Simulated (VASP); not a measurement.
# YAu (Pm-3m) in VASP: notebook, part 2 of 2

VASP 6.6.1.

## Step 4: Relaxation of cell and atoms, PBEsol

This run uses another cell than the first one, of 22.54 Å³/atom.

The input, INCAR:

```
SYSTEM = YAu
PREC = Accurate
ENCUT = 600
EDIFF = 1E-7
ISMEAR = 1
SIGMA = 0.1
LREAL = .False.
LASPH = .True.
NELM = 80
ALGO = Normal
ISIF = 3
LWAVE = .False.
LCHARG = .False.
GGA = PS
IBRION = 2
NSW = 80
EDIFFG = -0.02
```

The input, KPOINTS:

```
regular mesh
0
Gamma
  7 7 7
  0 0 0
```

The input, POSCAR:

```
YAu
1.0
    3.5590000000      0.0000000000      0.0000000000
    0.0000000000      3.5590000000      0.0000000000
    0.0000000000      0.0000000000      3.5590000000
Y Au
1 1
Direct
    0.5000000000      0.5000000000      0.5000000000
    0.0000000000      0.0000000000      0.0000000000
```

Potentials or basis: VASP PAW PBE potentials, release 64 (Y_sv, Au).

The run is started by

```
cat potpaw_PBE.64/Y_sv/POTCAR potpaw_PBE.64/Au/POTCAR > POTCAR
mpirun -np 1 vasp_std > vasp.out
```

OUTCAR:

```text
SYSTEM = YAu
   PREC = Accurate
   ENCUT = 600
   EDIFF = 1E-7
   ISMEAR = 1
   LREAL = .False.
   LASPH = .True.
   NELM = 80
   ISIF = 3
   GGA = PS
   IBRION = 2
   NSW = 80
   EDIFFG = -0.02

 ion  position               nearest neighbor table
   1  0.500  0.500  0.500-   2 3.08   2 3.08   2 3.08   2 3.08   2 3.08   2 3.08   2 3.08   2 3.08

   2  0.000  0.000  0.000-   1 3.08   1 3.08   1 3.08   1 3.08   1 3.08   1 3.08   1 3.08   1 3.08

  LATTYP: Found a simple cubic cell.
 ALAT       =     3.5590000000

  Lattice vectors:

 A1 = (   3.5590000000,   0.0000000000,   0.0000000000)
 A2 = (   0.0000000000,   3.5590000000,   0.0000000000)
 A3 = (   0.0000000000,   0.0000000000,   3.5590000000)

Analysis of symmetry for initial positions (statically):
=====================================================================
 Subroutine PRICEL returns:
 Original cell was already a primitive cell.

 Routine SETGRP: Setting up the symmetry group for a
 simple cubic supercell.

 Subroutine GETGRP returns: Found 48 space group operations
 (whereof 48 operations were pure point group operations)
 out of a pool of 48 trial point group operations.

[... 151 lines left out ...]

 Free energy of the ion-electron system (eV)
  ---------------------------------------------------
  ext. energy  EPLUGINS =         0.00000000
  ---------------------------------------------------
  free energy    TOTEN  =       -12.44745598 eV

  energy without entropy =      -12.45060498  energy(sigma->0) =      -12.44850565

------------------------ aborting loop because EDIFF is reached ----------------------------------------

  FORCE on cell =-STRESS in cart. coord.  units (eV):
  Direction    XX          YY          ZZ          XY          YZ          ZX
  --------------------------------------------------------------------------------------
  -------------------------------------------------------------------------------------
  Total       -0.2327410     -0.2327410     -0.2327410      0.0000000      0.0000000      0.0000000
  in kB       -8.2717904     -8.2717904     -8.2717904      0.0000000      0.0000000      0.0000000
  external PRESSURE =      -8.2717904 kB  Pullay stress =       0.0000000 kB
[... 59 lines left out ...]
--------------------------------------- Ionic step        3  -------------------------------------------

 number of electron      22.0000003 magnetization

 Free energy of the ion-electron system (eV)
  ---------------------------------------------------
  ext. energy  EPLUGINS =         0.00000000
  ---------------------------------------------------
  free energy    TOTEN  =       -12.44848201 eV

  energy without entropy =      -12.45167048  energy(sigma->0) =      -12.44954483

 E-fermi :   6.2410     XC(G=0): -11.2620

 val. band max:        6.1753225441   @ k =   0.4286   0.4286   0.0000
 cond. band min:       6.3004886847   @ k =   0.4286   0.0000   0.0000
 fundamental gap:      0.1251661405
 Fermi energy:         6.2409517642

 k-point     1 :       0.0000    0.0000    0.0000
  band No.  band energies     occupation
      1     -36.6097      2.00000
      2     -16.4753      2.00000
      3     -16.4753      2.00000
      4     -16.4753      2.00000
      5      -1.3692      2.00000
      6       0.5577      2.00000
      7       0.5577      2.00000
      8       1.8168      2.00000
      9       1.8168      2.00000
     10       1.8168      2.00000
     11       7.1978     -0.00000
     12       7.1978     -0.00000
     13      10.8322      0.00000
     14      10.8322      0.00000
[... 370 lines left out ...]
  FREE ENERGIE OF THE ION-ELECTRON SYSTEM (eV)
  ---------------------------------------------------
  free  energy   TOTEN  =       -12.4484820117 eV

  energy  without entropy=      -12.4516704771  energy(sigma->0) =      -12.44954483

 reached required accuracy - stopping structural energy minimisation
```

OSZICAR:

```text
N       E                     dE             d eps       ncg     rms          rms(c)
[... 30 lines left out ...]
DAV:   2    -0.124500875931E+02    0.13466E-01   -0.61695E-02   607   0.213E+00    0.335E-01
DAV:   3    -0.124484420852E+02    0.16455E-02   -0.39936E-03   911   0.444E-01    0.171E-01
DAV:   4    -0.124483104034E+02    0.13168E-03   -0.25953E-03   907   0.249E-01    0.136E-01
DAV:   5    -0.124484082884E+02   -0.97885E-04   -0.14557E-04   733   0.840E-02    0.678E-02
DAV:   6    -0.124484750715E+02   -0.66783E-04   -0.12960E-04   964   0.402E-02    0.183E-02
DAV:   7    -0.124484819808E+02   -0.69094E-05   -0.10001E-05   791   0.233E-02    0.708E-03
DAV:   8    -0.124484820329E+02   -0.52098E-07   -0.34444E-06  1023   0.921E-03    0.226E-03
DAV:   9    -0.124484820117E+02    0.21179E-07   -0.66396E-08   374   0.200E-03
   3 F= -.12448482E+02 E0= -.12449545E+02  d E =-.102603E-02
```

Run time: 50 s. Hardware: 1 thread of Intel Xeon Platinum 8488C (Sapphire Rapids), shared host; peak memory 0.18 GiB.

What came out:

| Item | Value |
| --- | --- |
| Free energy | -12.4485 eV |
| Relaxed volume | 22.34 Å³/atom |
| Relaxed cell | a = 3.549 Å, b = 3.549 Å, c = 3.549 Å, α = 90.00°, β = 90.00°, γ = 90.00° |
| Space group after relaxing (to 0.1 Å) | Pm-3m (No. 221) |
| Energy gained by relaxing | 0.5 meV/atom |
| Ionic steps | 3 |
| Pressure after relaxing | 0.0 GPa |
| Band gap on the k mesh | zero (bands 11 and 12 overlap by 2.37 eV) |

The path:
| step | energy change (eV) | largest force (eV/Å) | pressure (GPa) | volume (Å³) |
| --- | --- | --- | --- | --- |
| 1 | 0.0000 | 0.0000 | -0.83 | 45.08 |
| 2 | -0.0001 | 0.0000 | 0.79 | 44.33 |
| 3 | -0.0010 | 0.0000 | 0.00 | 44.69 |

Final structure:
```
Y Au
1.0
     3.54859    0.00000    0.00000
     0.00000    3.54859    0.00000
     0.00000    0.00000    3.54859
Y Au
1 1
Direct
  0.50000 0.50000 0.50000
  0.00000 0.00000 0.00000
```

Caveat: the PAW data sets were made with another functional, which shifts forces and pressure a little; spin-orbit coupling is left out, which moves the levels of the heavy elements.

## Step 5: Relaxation of cell and atoms, PBEsol, target pressure 10 GPa, at which the enthalpy is minimised

This run uses another cell than the first one, of 22.54 Å³/atom.

The input, INCAR:

```
PREC     = Accurate       # precision mode
ENCUT    = 600            # plane-wave cutoff, eV
EDIFF    = 1E-6           # SCF threshold, eV
ISMEAR   = 1              # smearing method
SIGMA    = 0.1            # smearing width, eV
LREAL    = False          # projectors in reciprocal space
LASPH    = True           # aspherical terms in the spheres
NELM     = 60             # most SCF steps
ALGO     = Normal         # electronic algorithm
ISIF     = 3              # what is computed and relaxed
LWAVE    = False          # write WAVECAR
LCHARG   = False          # write CHGCAR
GGA      = PS             # functional
IBRION   = 2              # ionic algorithm
NSW      = 80             # ionic steps
EDIFFG   = -0.02          # ionic threshold
PSTRESS  = 100.0
```

The input, KPOINTS:

```
Automatic mesh
0
Gamma
  7 7 7
```

POSCAR is that of step 4.

Potentials or basis: VASP PAW PBE potentials, release 64 (Y_sv, Au).

The run is started by

```
cat potpaw_PBE.64/Y_sv/POTCAR potpaw_PBE.64/Au/POTCAR > POTCAR
mpirun -np 1 vasp_std > vasp.out
```

OUTCAR:

```text
PREC = Accurate
   ENCUT = 600
   EDIFF = 1E-6
   ISMEAR = 1
   LREAL = False
   LASPH = True
   NELM = 60
   ISIF = 3
   GGA = PS
   IBRION = 2
   NSW = 80
   EDIFFG = -0.02
   PSTRESS = 100.0

 ion  position               nearest neighbor table
   1  0.500  0.500  0.500-   2 3.08   2 3.08   2 3.08   2 3.08   2 3.08   2 3.08   2 3.08   2 3.08

   2  0.000  0.000  0.000-   1 3.08   1 3.08   1 3.08   1 3.08   1 3.08   1 3.08   1 3.08   1 3.08

  LATTYP: Found a simple cubic cell.
 ALAT       =     3.5590000000

  Lattice vectors:

 A1 = (   3.5590000000,   0.0000000000,   0.0000000000)
 A2 = (   0.0000000000,   3.5590000000,   0.0000000000)
 A3 = (   0.0000000000,   0.0000000000,   3.5590000000)

Analysis of symmetry for initial positions (statically):
=====================================================================
[... 176 lines left out ...]
  Total       -0.2321782     -0.2321782     -0.2321782     -0.0000000      0.0000000      0.0000000
  in kB       -8.2517866     -8.2517866     -8.2517866     -0.0000000      0.0000000      0.0000000
  external PRESSURE =    -108.2517866 kB  Pullay stress =     100.0000000 kB
[... 101 lines left out ...]
--------------------------------------- Ionic step        4  -------------------------------------------

 number of electron      21.9999996 magnetization

 Free energy of the ion-electron system (eV)
  ---------------------------------------------------
  ext. energy  EPLUGINS =         0.00000000
  ---------------------------------------------------
  free energy    TOTEN  =       -12.34399426 eV

  energy without entropy =      -12.34637151  energy(sigma->0) =      -12.34478668

 E-fermi :   7.1381     XC(G=0): -11.6977

 val. band max:        7.1008465125   @ k =   0.4286   0.4286   0.0000
 cond. band min:       7.2294441515   @ k =   0.2857   0.1429   0.1429
 fundamental gap:      0.1285976390
 Fermi energy:         7.1380570857

 k-point     1 :       0.0000    0.0000    0.0000
  band No.  band energies     occupation
      1     -35.5243      2.00000
      2     -15.3839      2.00000
      3     -15.3839      2.00000
      4     -15.3839      2.00000
      5      -0.9664      2.00000
      6       0.8847      2.00000
      7       0.8847      2.00000
      8       2.3780      2.00000
      9       2.3780      2.00000
     10       2.3780      2.00000
     11       8.1105     -0.00000
     12       8.1105     -0.00000
     13      12.1185      0.00000
     14      12.1185      0.00000
[... 374 lines left out ...]
  energy  without entropy=      -12.3463715051  energy(sigma->0) =      -12.34478668

  enthalpy is  TOTEN    =        -9.7844185655 eV   P V=        2.5595756978

 reached required accuracy - stopping structural energy minimisation
```

OSZICAR:

```text
N       E                     dE             d eps       ncg     rms          rms(c)
DAV:   1     0.109874461680E+03    0.10987E+03   -0.12475E+04   608   0.158E+03
DAV:   2    -0.876905413273E+01   -0.11864E+03   -0.11568E+03   748   0.313E+02
DAV:   3    -0.132231391474E+02   -0.44541E+01   -0.44139E+01   928   0.471E+01
[... 40 lines left out ...]
DAV:   4    -0.123439233448E+02    0.24417E-04   -0.80139E-04   907   0.137E-01    0.885E-02
DAV:   5    -0.123439814783E+02   -0.58134E-04   -0.71252E-05   726   0.662E-02    0.214E-02
DAV:   6    -0.123439880051E+02   -0.65268E-05   -0.41697E-05   949   0.284E-02    0.140E-02
DAV:   7    -0.123439937364E+02   -0.57313E-05   -0.62750E-06   786   0.179E-02    0.348E-03
DAV:   8    -0.123439942633E+02   -0.52690E-06   -0.65706E-07   353   0.525E-03
   4 F= -.97844186E+01 E0= -.97852110E+01  d E =-.150634E+00
```

Wall time 53 s (1 thread of Intel Xeon Platinum 8488C (Sapphire Rapids), shared host); peak memory 0.19 GiB.

What came out:

- Free energy: -12.3440 eV
- Relaxed volume: 20.50 Å³/atom
- Relaxed cell: a = 3.448 Å, b = 3.448 Å, c = 3.448 Å, α = 90.00°, β = 90.00°, γ = 90.00°
- Space group after relaxing (to 0.1 Å): Pm-3m (No. 221)
- Energy change on relaxing (the run minimises the enthalpy): +51.7 meV/atom
- Ionic steps: 4
- Pressure after relaxing: 9.9 GPa
- Band gap on the k mesh: zero (bands 11 and 12 overlap by 2.66 eV)

Step by step:
```tsv
step	energy change (eV)	largest force (eV/Å)	pressure (GPa)	volume (Å³)
1	0.0000	0.0000	-0.83	45.08
2	0.7708	0.0000	33.10	35.86
3	0.0918	0.0000	9.27	41.20
4	0.1035	0.0000	9.93	41.01
```

Final structure:
```
Y Au
1.0
     3.44847    0.00000    0.00000
     0.00000    3.44847    0.00000
     0.00000    0.00000    3.44847
Y Au
1 1
Cartesian
  1.7242 1.7242 1.7242
  0.0000 0.0000 0.0000
```

Caveat: the cell is relaxed towards a set pressure, so the run minimises the enthalpy, not the energy; the PAW data sets were made with another functional, which shifts forces and pressure a little; spin-orbit coupling is left out, which moves the levels of the heavy elements.

## Step 6: Summary

| task | cell | cutoff (eV) | gap on the mesh (eV) | pressure (GPa) |
| --- | --- | --- | --- | --- |
| single point | a = 3.450 Å, 2 atoms | 520 | none | 9.7 |
| single point | a = 3.551 Å, 2 atoms | 520 | none | -0.2 |
| relaxation of cell and atoms | relaxed from a = 3.559 Å, 2 atoms | 600 | none | 0.0 |
| relaxation of cell and atoms | relaxed to 10 GPa from a = 3.559 Å, 2 atoms | 600 | none | 9.9 |

Alike in all rows: level PBEsol; potentials or basis VASP PAW PBE potentials, release 64 (Y_sv, Au); no spin polarisation; k mesh 7 × 7 × 7; smearing methfessel-paxton 0.1 eV.

Caveats: the PAW data sets were made with another functional, which shifts forces and pressure a little; spin-orbit coupling is left out, which moves the levels of the heavy elements; the cell stands under pressure (at least some runs); the cell is relaxed towards a set pressure, so the run minimises the enthalpy, not the energy (at least some runs).

Absolute energies hang on the potentials; compare differences alone.
